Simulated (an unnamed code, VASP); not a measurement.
# Cross-check of GaSe between VASP and the unnamed code, part 2 of 2

Aim: how closely do two programs agree when they are given the same cell, functional and k mesh? Of the first pair: The structure shown is the start of the unnamed-code relaxation below; VASP solves that cell, so the two are compared at the walk's first step.

VASP 6.6.1 and the unnamed code.

So far. Step 3 (VASP: single point, LDA, start cell, pair 1): The run ends at a pressure of -0.86 GPa, with forces up to 0.14 eV/Å.

## 6. VASP: single point, LDA, cell relaxed in part, pair 2

Level of this step: LDA; plane waves and PAW (Ga_d, Se) (VASP).

The same cell, functional (in two slightly different forms) and mesh now go to VASP, with its own data sets.

The input, INCAR:

```
SYSTEM = GaSe
PREC = Accurate
ENCUT = 500
EDIFF = 1E-06
NELM = 120
ISMEAR = 0
SIGMA = 0.01
LREAL = .FALSE.
ALGO = Normal
GGA = CA
NBANDS = 25
LORBIT = 11
LWAVE = .FALSE.
LCHARG = .FALSE.
ISIF = 2
LASPH = .TRUE.
GGA_COMPAT = .FALSE.
EFERMI = MIDGAP
KPAR = 2
```

The input, POSCAR:

```
GaSe
1.0
    1.8681322418      1.0785666527      8.7490336512
   -1.8681322418      1.0785666527      8.7490336512
    0.0000000000     -2.1571333053      8.7490336512
Ga Se
2 2
Direct
    0.9538892010      0.9538892010      0.9538892010
    0.0457857758      0.0457857758      0.0457857758
    0.2431180309      0.2431180309      0.2431180309
    0.4232069923      0.4232069923      0.4232069923
```

The input, KPOINTS:

```
Automatic mesh
0
Gamma
6 6 6
0 0 0
```

Potentials, in the order of the species: Ga_d and Se (LDA family, release 64).

Run with:

```sh
$ mpirun -np 2 vasp_std
```

Numbers of over 12 decimals in the logs are rounded to 6 here.

What it wrote:

```text
[... set-up lines as in an earlier step ...]
 entering main loop
       N       E                     dE             d eps       ncg     rms          rms(c)
DAV:   1     0.272569067467E+03    0.27257E+03   -0.17874E+04  1617   0.201E+03
DAV:   2     0.166941273694E+02   -0.25587E+03   -0.24890E+03  1736   0.448E+02
DAV:   3    -0.167915541101E+02   -0.33486E+02   -0.33016E+02  2054   0.133E+02
DAV:   4    -0.179692595081E+02   -0.11777E+01   -0.11752E+01  1895   0.262E+01
[...]
DAV:  12    -0.176323967871E+02   -0.16466E-05   -0.24684E-05  2000   0.179E-01    0.127E-02
DAV:  13    -0.176323981289E+02   -0.13418E-05   -0.11348E-05  1872   0.280E-02    0.631E-03
DAV:  14    -0.176323982734E+02   -0.14453E-06   -0.56011E-07   904   0.165E-02
   1 F= -.17632398E+02 E0= -.17632398E+02  d E =0.000000E+00
```

From OUTCAR (step 6):

```text
  Total       -0.5521357     -0.5521357     -0.4782643      0.0000000     -0.0000000     -0.0000000
  in kB       -8.3635463     -8.3635463     -7.2445693      0.0000000     -0.0000000     -0.0000000
  external PRESSURE =      -7.9905539 kB  Pullay stress =       0.0000000 kB

 POSITION                                       TOTAL-FORCE (eV/Angst)
 -----------------------------------------------------------------------------------
      0.00000      0.00000     25.03683         0.000000     -0.000000     -0.009629
      0.00000      0.00000      1.20174         0.000000      0.000000      0.006469
      0.00000      0.00000      6.38114         0.000000     -0.000000     -0.011732
      0.00000      0.00000     11.10796         0.000000      0.000000      0.014892
 -----------------------------------------------------------------------------------
    total drift:                                0.000000     -0.000000     -0.000470

  FREE ENERGIE OF THE ION-ELECTRON SYSTEM (eV)
  ---------------------------------------------------
  free  energy   TOTEN  =       -17.6323982734 eV

  energy  without entropy=      -17.6323982734  energy(sigma->0) =      -17.63239827

[... 1 part as in an earlier step ...]

[... 2 further parts left out ...]
[key lines of the parts left out:]
E-fermi :   2.8971
```

The run ends at a pressure of -0.80 GPa, with forces up to 0.015 eV/Å.

## 7. Differences

What differs besides the data sets and the points named for the pairs above, as far as they apply: the data sets hold 58 valence electrons in the unnamed code (on its default PAW (the set named soft_2) files) and 38 in VASP; the cutoff is 260 eV in the unnamed code and 500 eV in VASP; the unnamed code's pressure holds a Pulay correction, VASP's none. Total energies have different zeros and are not compared.

Both answers:

```csv
quantity,unnamed code,VASP,difference
pressure (GPa),-0.98,-0.80,-0.18
gap on the k mesh (eV),1.324,1.352,-0.028
```

The largest component of a force difference here is 15 meV/Å. A gap on the mesh is an upper bound, since the band edges may lie between its points.

## 8. The unnamed code: relaxation, LDA

This run makes the geometry at which the two programs are then compared. The cell compared in this pair holds 108.99 Å³, against 105.77 Å³ for the pair before.

The structure compared here is the end of the unnamed-code relaxation.

The input, input.yaml:

```yaml
crystal:
  lattice:
    - [1.8964789285, 1.0949326199, 8.7480063004]
    - [-1.8964789285, 1.0949326199, 8.7480063004]
    - [0.0, -2.1898652398, 8.7480063004]
  atoms:
    - { symbol: Ga, position: [0.953608382, 0.953608382, 0.953608382] }
    - { symbol: Ga, position: [0.0460548289, 0.0460548289, 0.0460548289] }
    - { symbol: Se, position: [0.243329913, 0.243329913, 0.243329913] }
    - { symbol: Se, position: [0.4230068761, 0.4230068761, 0.4230068761] }
kpoints:
  mp_grid: { grid: [6, 6, 6] }
hamiltonian:
  xc: lda
scf:
  occupations: { method: fixed }
output:
  forces: true
  stress: true
  eigenvalues: true
basis:
  ecutwfc: 260.0
relax:
  adjacent_minimum: "off"
  f_tol: 0.001
  max_steps: 60
  cell: { stress_tol: 0.01, fix: [volume] }
```

Run with:

```sh
$ dft run input.yaml --threads 8 --pin off --max-ram 14336MiB --backend cpu --events-out ev --progress --plain --runs-dir out
```

What it wrote:

```text
[...]
Crystal: 4 atoms, lattice volume = 108.992 Å³
Basis set: ecut = 260 eV, 995 PW (Γ), FFT grids on a1−a3, a2−a3, a3
Bands: 35, of which v1, the nominal top of the filled ones, is band 29 counted from 1 (28 counted from 0)
Symmetry: 6 space group operations
[...]
k-points: 32 of 216 (time reversal used)
[...]
--- Relaxed structure (26 steps of the walk, 25 accepted, 15 SCFs on fresh bases) ---
[...]
cell:  # Å, volume = 108.9923 Å³
    - [1.864016, 1.076190, 9.055361]
    - [-1.864016, 1.076190, 9.055361]
    - [0, -2.152381, 9.055361]
  atoms:
    - { symbol: Ga, position: [0.955489, 0.955489, 0.955489] }
    - { symbol: Ga, position: [0.044168, 0.044168, 0.044168] }
    - { symbol: Se, position: [0.246139, 0.246139, 0.246139] }
    - { symbol: Se, position: [0.420204, 0.420204, 0.420204] }
[key lines of the parts left out:]
SCF converged after 7 iterations
Free energy (F): -18180.473644 eV
Fermi energy:    5.194396 eV
P = ⅓ Tr σ = -0.6837 GPa (-6.837 kbar)
```

Wall time 25 s (8 threads of Intel Xeon 6975P-C (Granite Rapids), shared host); peak memory 0.51 GiB.

## 9. VASP: single point, LDA, cell relaxed in part, pair 3

The same cell, functional (in two slightly different forms) and mesh now go to VASP, with its own data sets.

INCAR is that of step 6.

The input, POSCAR:

```
GaSe
1.0
    1.8640162258      1.0761902698      9.0553606885
   -1.8640162258      1.0761902698      9.0553606885
    0.0000000000     -2.1523805395      9.0553606885
Ga Se
2 2
Direct
    0.9554891506      0.9554891506      0.9554891506
    0.0441677604      0.0441677604      0.0441677604
    0.2461391969      0.2461391969      0.2461391969
    0.4202038922      0.4202038922      0.4202038922
```

KPOINTS is that of step 6.

Run with:

```sh
$ mpirun -np 2 vasp_std
```

What it wrote:

```text
[... set-up lines as in an earlier step ...]
 entering main loop
       N       E                     dE             d eps       ncg     rms          rms(c)
DAV:   1     0.273831129205E+03    0.27383E+03   -0.17852E+04  1617   0.196E+03
DAV:   2     0.162436590995E+02   -0.25759E+03   -0.25078E+03  1776   0.440E+02
DAV:   3    -0.168015108161E+02   -0.33045E+02   -0.32555E+02  2034   0.132E+02
DAV:   4    -0.179545700704E+02   -0.11531E+01   -0.11509E+01  1791   0.262E+01
[...]
DAV:  12    -0.176172036882E+02   -0.24327E-05   -0.27651E-05  1974   0.190E-01    0.135E-02
DAV:  13    -0.176172054423E+02   -0.17542E-05   -0.13366E-05  1864   0.305E-02    0.653E-03
DAV:  14    -0.176172057151E+02   -0.27279E-06   -0.83614E-07  1085   0.220E-02
   1 F= -.17617206E+02 E0= -.17617206E+02  d E =0.000000E+00
```

From OUTCAR (step 9):

```text
  Total       -0.3863726     -0.3863726     -0.3526270      0.0000000     -0.0000000      0.0000000
  in kB       -5.6796440     -5.6796440     -5.1835868      0.0000000     -0.0000000      0.0000000
  external PRESSURE =      -5.5142916 kB  Pullay stress =       0.0000000 kB

 POSITION                                       TOTAL-FORCE (eV/Angst)
 -----------------------------------------------------------------------------------
      0.00000      0.00000     25.95690         0.000000     -0.000000     -0.010495
      0.00000      0.00000      1.19987         0.000000      0.000000      0.015110
      0.00000      0.00000      6.68664         0.000000     -0.000000     -0.012988
      0.00000      0.00000     11.41529         0.000000      0.000000      0.008373
 -----------------------------------------------------------------------------------
    total drift:                               -0.000000      0.000000      0.000276

  FREE ENERGIE OF THE ION-ELECTRON SYSTEM (eV)
  ---------------------------------------------------
  free  energy   TOTEN  =       -17.6172057151 eV

  energy  without entropy=      -17.6172057151  energy(sigma->0) =      -17.61720572

[... 1 part as in an earlier step ...]

[... 2 further parts left out ...]
[key lines of the parts left out:]
E-fermi :   2.6325
```

The run ends at a pressure of -0.55 GPa, with forces up to 0.015 eV/Å.

## 10. Comparison

What differs besides the data sets and the points named for the pairs above, as far as they apply: the data sets hold 58 valence electrons in the unnamed code (on its default PAW (the set named soft_2) files) and 38 in VASP. Total energies have different zeros and are not compared.

Compared:

```csv
quantity,unnamed code,VASP,difference
pressure (GPa),-0.68,-0.55,-0.13
gap on the k mesh (eV),1.527,1.557,-0.030
```

The largest component of a force difference here is 15 meV/Å. A gap on the mesh is an upper bound, since the band edges may lie between its points.

## 11. Summary of results

```
r.m.s. force difference (single point, LDA, start cell, pair 1)                   : 7.8 meV/Å
difference in gap on the k mesh (single point, LDA, cell relaxed in part, pair 2) : -0.028 eV
r.m.s. force difference (single point, LDA, cell relaxed in part, pair 2)         : 6.3 meV/Å
difference in gap on the k mesh (single point, LDA, cell relaxed in part, pair 3) : -0.030 eV
r.m.s. force difference (single point, LDA, cell relaxed in part, pair 3)         : 6.9 meV/Å
```

What this shows: The r.m.s. force difference is 7.8 meV/Å (single point, LDA, start cell, pair 1), within the 12 meV/Å picked in this series as the mark of a large difference. The data sets hold unlike numbers of valence electrons (58 in the unnamed code and 38 in VASP), so part of the differences may come from the potentials. 1 further pair of this series is not shown here. How closely two codes agree says nothing of how well the functional describes the real material.

[Lines on the potential files, build, host, timing and source positions are cut from VASP's logs without a mark.]

[Logs are printed without paths, hosts, clocks, repeated set-up lines and the standing remarks that a program may print on its own settings, such as how far it seeks lower states.]

[Hosts, paths, dates, database ids (printed as entryN), source tags and the programs' standing remarks are cut or masked in the printed files.]

[VASP runs that did not converge can be left out without a line of their own.]
